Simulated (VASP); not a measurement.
# W3Se4S2 in VASP: single point with r2SCAN

Aim: the single point of W3Se4S2 with r2SCAN.

Everything below comes from runs of VASP 6.6.1. Logs are shortened: lines on timing, memory, paths and dates and some standing lists are left out, and cuts for length are marked.

**1. The cell of the first run**

The cell holds a slab with vacuum, 9 atoms: a = 3.275 Å, b = 3.275 Å, c = 30.268 Å, α = 90.00°, β = 90.00°, γ = 120.00°.

**2. Single point, r2SCAN**

Contents of POSCAR:

```
W3Se4S2
1.0
    3.2751843931      0.0000000000      0.0000000000
   -1.6375921966      2.8363928865      0.0000000000
    0.0000000000      0.0000000000     30.2680040000
W Se S
3 4 2
Direct
    0.0000000000      0.0000000000      0.1156430000
    0.0000000000      0.0000000000      0.5783380000
    0.3333333300      0.6666666700      0.3469690000
    0.0000000000      0.0000000000      0.4031310000
    0.3333333300      0.6666666700      0.5221400000
    0.3333333300      0.6666666700      0.6345220000
    0.0000000000      0.0000000000      0.2908070000
    0.3333333300      0.6666666700      0.0646200000
    0.3333333300      0.6666666700      0.1666700000
```

Contents of INCAR.step1:

```
ALGO     = Normal         # electronic algorithm
EDIFF    = 1E-4           # SCF threshold, eV
ENCUT    = 520            # plane-wave cutoff, eV
GGA      = PE             # functional
ISMEAR   = 0              # smearing method
LASPH    = True           # aspherical terms in the spheres
LCHARG   = False          # write CHGCAR
LREAL    = False          # projectors in reciprocal space
LWAVE    = True           # write WAVECAR
NBANDS   = 49             # bands
NELM     = 100            # most SCF steps
PREC     = Accurate       # precision mode
SIGMA    = 0.05           # smearing width, eV
```

Contents of INCAR.step2:

```
ALGO     = Normal         # electronic algorithm
EDIFF    = 1E-6           # SCF threshold, eV
ENCUT    = 520            # plane-wave cutoff, eV
ISIF     = 2              # what is computed and relaxed
ISMEAR   = 0              # smearing method
ISTART   = 1            
LASPH    = True           # aspherical terms in the spheres
LCHARG   = False          # write CHGCAR
LMIXTAU  = True         
LREAL    = False          # projectors in reciprocal space
LWAVE    = False          # write WAVECAR
METAGGA  = R2SCAN         # meta-GGA
NBANDS   = 49             # bands
NELM     = 100            # most SCF steps
PREC     = Accurate       # precision mode
SIGMA    = 0.05           # smearing width, eV
```

Contents of KPOINTS:

```
k-points
0
Gamma
  9 9 1
```

Potentials or basis: VASP PAW PBE potentials, release 64 (W_sv, Se, S).

Run with:

```sh
$ cat potpaw_PBE.64/W_sv/POTCAR potpaw_PBE.64/Se/POTCAR potpaw_PBE.64/S/POTCAR > POTCAR
$ cp INCAR.step1 INCAR
$ mpirun -np 1 vasp_std > vasp.out
$ cp INCAR.step2 INCAR
$ mpirun -np 1 vasp_std > vasp.out
```

OUTCAR:

```text
EDIFF = 1E-6
   ENCUT = 520
   ISIF = 2
   ISMEAR = 0
   ISTART = 1
   LASPH = True
   LREAL = False
   METAGGA = R2SCAN
   NELM = 100
   PREC = Accurate

 ion  position               nearest neighbor table
   1  0.000  0.000  0.116-   8 2.44   8 2.44   8 2.44   9 2.44   9 2.44   9 2.44
   2  0.000  0.000  0.578-   6 2.54   6 2.54   6 2.54   5 2.54   5 2.54   5 2.54
   3  0.333  0.667  0.347-   4 2.54   7 2.54   4 2.54   7 2.54   4 2.54   7 2.54
   4  0.000  0.000  0.403-   3 2.54   3 2.54   3 2.54
   5  0.333  0.667  0.522-   2 2.54   2 2.54   2 2.54
   6  0.333  0.667  0.635-   2 2.54   2 2.54   2 2.54
   7  0.000  0.000  0.291-   3 2.54   3 2.54   3 2.54
   8  0.333  0.667  0.065-   1 2.44   1 2.44   1 2.44
   9  0.333  0.667  0.167-   1 2.44   1 2.44   1 2.44

  LATTYP: Found a hexagonal cell.
 ALAT       =     3.2751843931
 C/A-ratio  =     9.2416182929

  Lattice vectors:

 A1 = (   3.2751843931,   0.0000000000,   0.0000000000)
 A2 = (  -1.6375921966,   2.8363928865,   0.0000000000)
 A3 = (   0.0000000000,   0.0000000000,  30.2680040000)

Analysis of symmetry for initial positions (statically):
=====================================================================
 Subroutine PRICEL returns:
 Original cell was already a primitive cell.

 Routine SETGRP: Setting up the symmetry group for a
 hexagonal supercell.

 Subroutine GETGRP returns: Found  6 space group operations
 (whereof  6 operations were pure point group operations)
 out of a pool of 24 trial point group operations.

The static configuration has the point symmetry C_3v.

Analysis of symmetry for dynamics (positions and initial velocities):
=====================================================================
 Subroutine PRICEL returns:
 Original cell was already a primitive cell.

 Routine SETGRP: Setting up the symmetry group for a
 hexagonal supercell.

 Subroutine GETGRP returns: Found  6 space group operations
 (whereof  6 operations were pure point group operations)
 out of a pool of 24 trial point group operations.

The dynamic configuration has the point symmetry C_3v.

 Subroutine INISYM returns: Found  6 space group operations
 (whereof  6 operations are pure point group operations),
[... 98 lines left out ...]
   LREAL  =      F    real-space projection
   EDIFFG = 0.1E-04   stopping-criterion for IOM
   NSW    =      0    number of steps for IOM
   IBRION =     -1    ionic relax: 0-MD 1-quasi-New 2-CG
   NFREE  =      0    steps in history (QN), initial steepest desc. (CG)
   ISIF   =      2    stress and relaxation
   ISYM   =      2    0-nonsym 1-usesym 2-fastsym
   POTIM  = 0.5000    time-step for ionic-motion
   TEBEG  =    0.0;   TEEND  =   0.0 temperature during run
   PSTRESS=    0.0 pullay stress
   NELECT =      78.0000    total number of electrons
   NUPDOWN=      -1.0000    fix difference up-down
   EMIN   =  10.00;   EMAX   =-10.00  energy-range for DOS
   EFERMI =   0.00;   METHOD = LEGACY
   ISMEAR =     0;   SIGMA  =   0.05  broadening in eV -4-tet -1-fermi 0-gaus
   EFERMI_NEDOS =   21; number of points for ismear=-14 and -15
   IALGO  =     38    algorithm
   IMIX   =      4    mixing-type and parameters
     AMIX     =   0.40;   BMIX     =  1.00
     AMIX_MAG =   1.60;   BMIX_MAG =  1.00
  volume/ion in A,a.u.               =      31.24       210.83
  Fermi-wavevector in a.u.,A,eV,Ry     =   1.067688  2.017638 15.510068  1.139958
  Thomas-Fermi vector in A             =   2.203312
   LORBIT       =      0    0 simple, 1 ext, 2 COOP (PROOUT), +10 PAW based schemes
   METAGGA = R2SCAN    functional components
   LHFCALC =     F    Hartree Fock is set to
   AEXX    =    0.0000 exact exchange contribution
   IVDW    =     0    specifies the selected vdW correction
   LEPSILON=     F    determine dielectric tensor
   LRPA    =     F    only Hartree local field effects (RPA)
 non-spin polarized calculation
 Gauss-broadening in eV      SIGMA  =   0.05
  energy-cutoff  :      520.00
  volume of cell :      281.18
 maximum number of plane-waves:      7644
   NGX = 13   NGY = 13   NGZ =113

 number of electron      77.9999997 magnetization

 Free energy of the ion-electron system (eV)
  ---------------------------------------------------
  ext. energy  EPLUGINS =         0.00000000
  ---------------------------------------------------
  free energy    TOTEN  =      -233.49248557 eV

  energy without entropy =     -233.49248557  energy(sigma->0) =     -233.49248557

 E-fermi :   2.3234     XC(G=0):  -7.5883

 val. band max:        1.9429841701   @ k =   0.3333   0.3333   0.0000
 cond. band min:       2.7398398825   @ k =   0.3333   0.3333   0.0000
 fundamental gap:      0.7968557124
 Fermi energy:         2.3234487968

 k-point     1 :       0.0000    0.0000    0.0000
  band No.  band energies     occupation
      1     -74.9190      2.00000
      2     -74.0885      2.00000
      3     -74.0859      2.00000
      4     -38.4322      2.00000
      5     -38.3692      2.00000
      6     -38.3692      2.00000
[... 613 lines left out ...]
     48       5.5831      0.00000
     49       6.5389      0.00000

------------------------ aborting loop because EDIFF is reached ----------------------------------------

  FORCE on cell =-STRESS in cart. coord.  units (eV):
  Direction    XX          YY          ZZ          XY          YZ          ZX
  --------------------------------------------------------------------------------------
  -------------------------------------------------------------------------------------
  Total       -1.7563930     -1.7563930     -3.8031186      0.0000000      0.0000000      0.0000000
  in kB      -10.0079781    -10.0079781    -21.6702804      0.0000000      0.0000000      0.0000000
  external PRESSURE =     -13.8954122 kB  Pullay stress =       0.0000000 kB

 VOLUME and BASIS-vectors are now :
 -----------------------------------------------------------------------------
  energy-cutoff  :      520.00
  volume of cell :      281.18
      direct lattice vectors                 reciprocal lattice vectors
     3.275184393  0.000000000  0.000000000     0.305326321  0.176280233  0.000000000
    -1.637592197  2.836392887  0.000000000     0.000000000  0.352560467  0.000000000
     0.000000000  0.000000000 30.268004000     0.000000000  0.000000000  0.033038188

 POSITION                                       TOTAL-FORCE (eV/Angst)
 -----------------------------------------------------------------------------------
      0.00000      0.00000      3.50028         0.000000      0.000000     -0.003127
      0.00000      0.00000     17.50514        -0.000000      0.000000      0.011357
     -0.00000      1.89093     10.50206         0.000000     -0.000000     -0.010609
      0.00000      0.00000     12.20197        -0.000000      0.000000     -0.371503
     -0.00000      1.89093     15.80414         0.000000      0.000000      0.389804
     -0.00000      1.89093     19.20571         0.000000      0.000000     -0.411783
      0.00000      0.00000      8.80215        -0.000000      0.000000      0.364057
     -0.00000      1.89093      1.95592        -0.000000      0.000000      0.293988
     -0.00000      1.89093      5.04477        -0.000000      0.000000     -0.262184
 -----------------------------------------------------------------------------------
    total drift:                                0.000046     -0.000027     -0.000629

  FREE ENERGIE OF THE ION-ELECTRON SYSTEM (eV)
  ---------------------------------------------------
  free  energy   TOTEN  =      -233.4924855739 eV

  energy  without entropy=     -233.4924855739  energy(sigma->0) =     -233.49248557
```

Run time: 10 min. Hardware: 1 thread of Intel Xeon Platinum 8488C (Sapphire Rapids), shared host; peak memory 0.45 GiB.

What came out:

```
Free energy            : -233.4925 eV
Largest force          : 0.412 eV/Å
Band gap on the k mesh : 0.80 eV, direct
```

Forces on the atoms (eV/Å):
```
W    0.000  0.000 -0.003
W    0.000  0.000  0.011
W    0.000  0.000 -0.011
Se   0.000  0.000 -0.372
Se   0.000  0.000  0.390
Se   0.000  0.000 -0.412
Se   0.000  0.000  0.364
S    0.000  0.000  0.294
S    0.000  0.000 -0.262
```

Caveat: the PAW data sets were made with another functional, which shifts forces and pressure a little; spin-orbit coupling is left out, which moves the levels of the heavy elements.
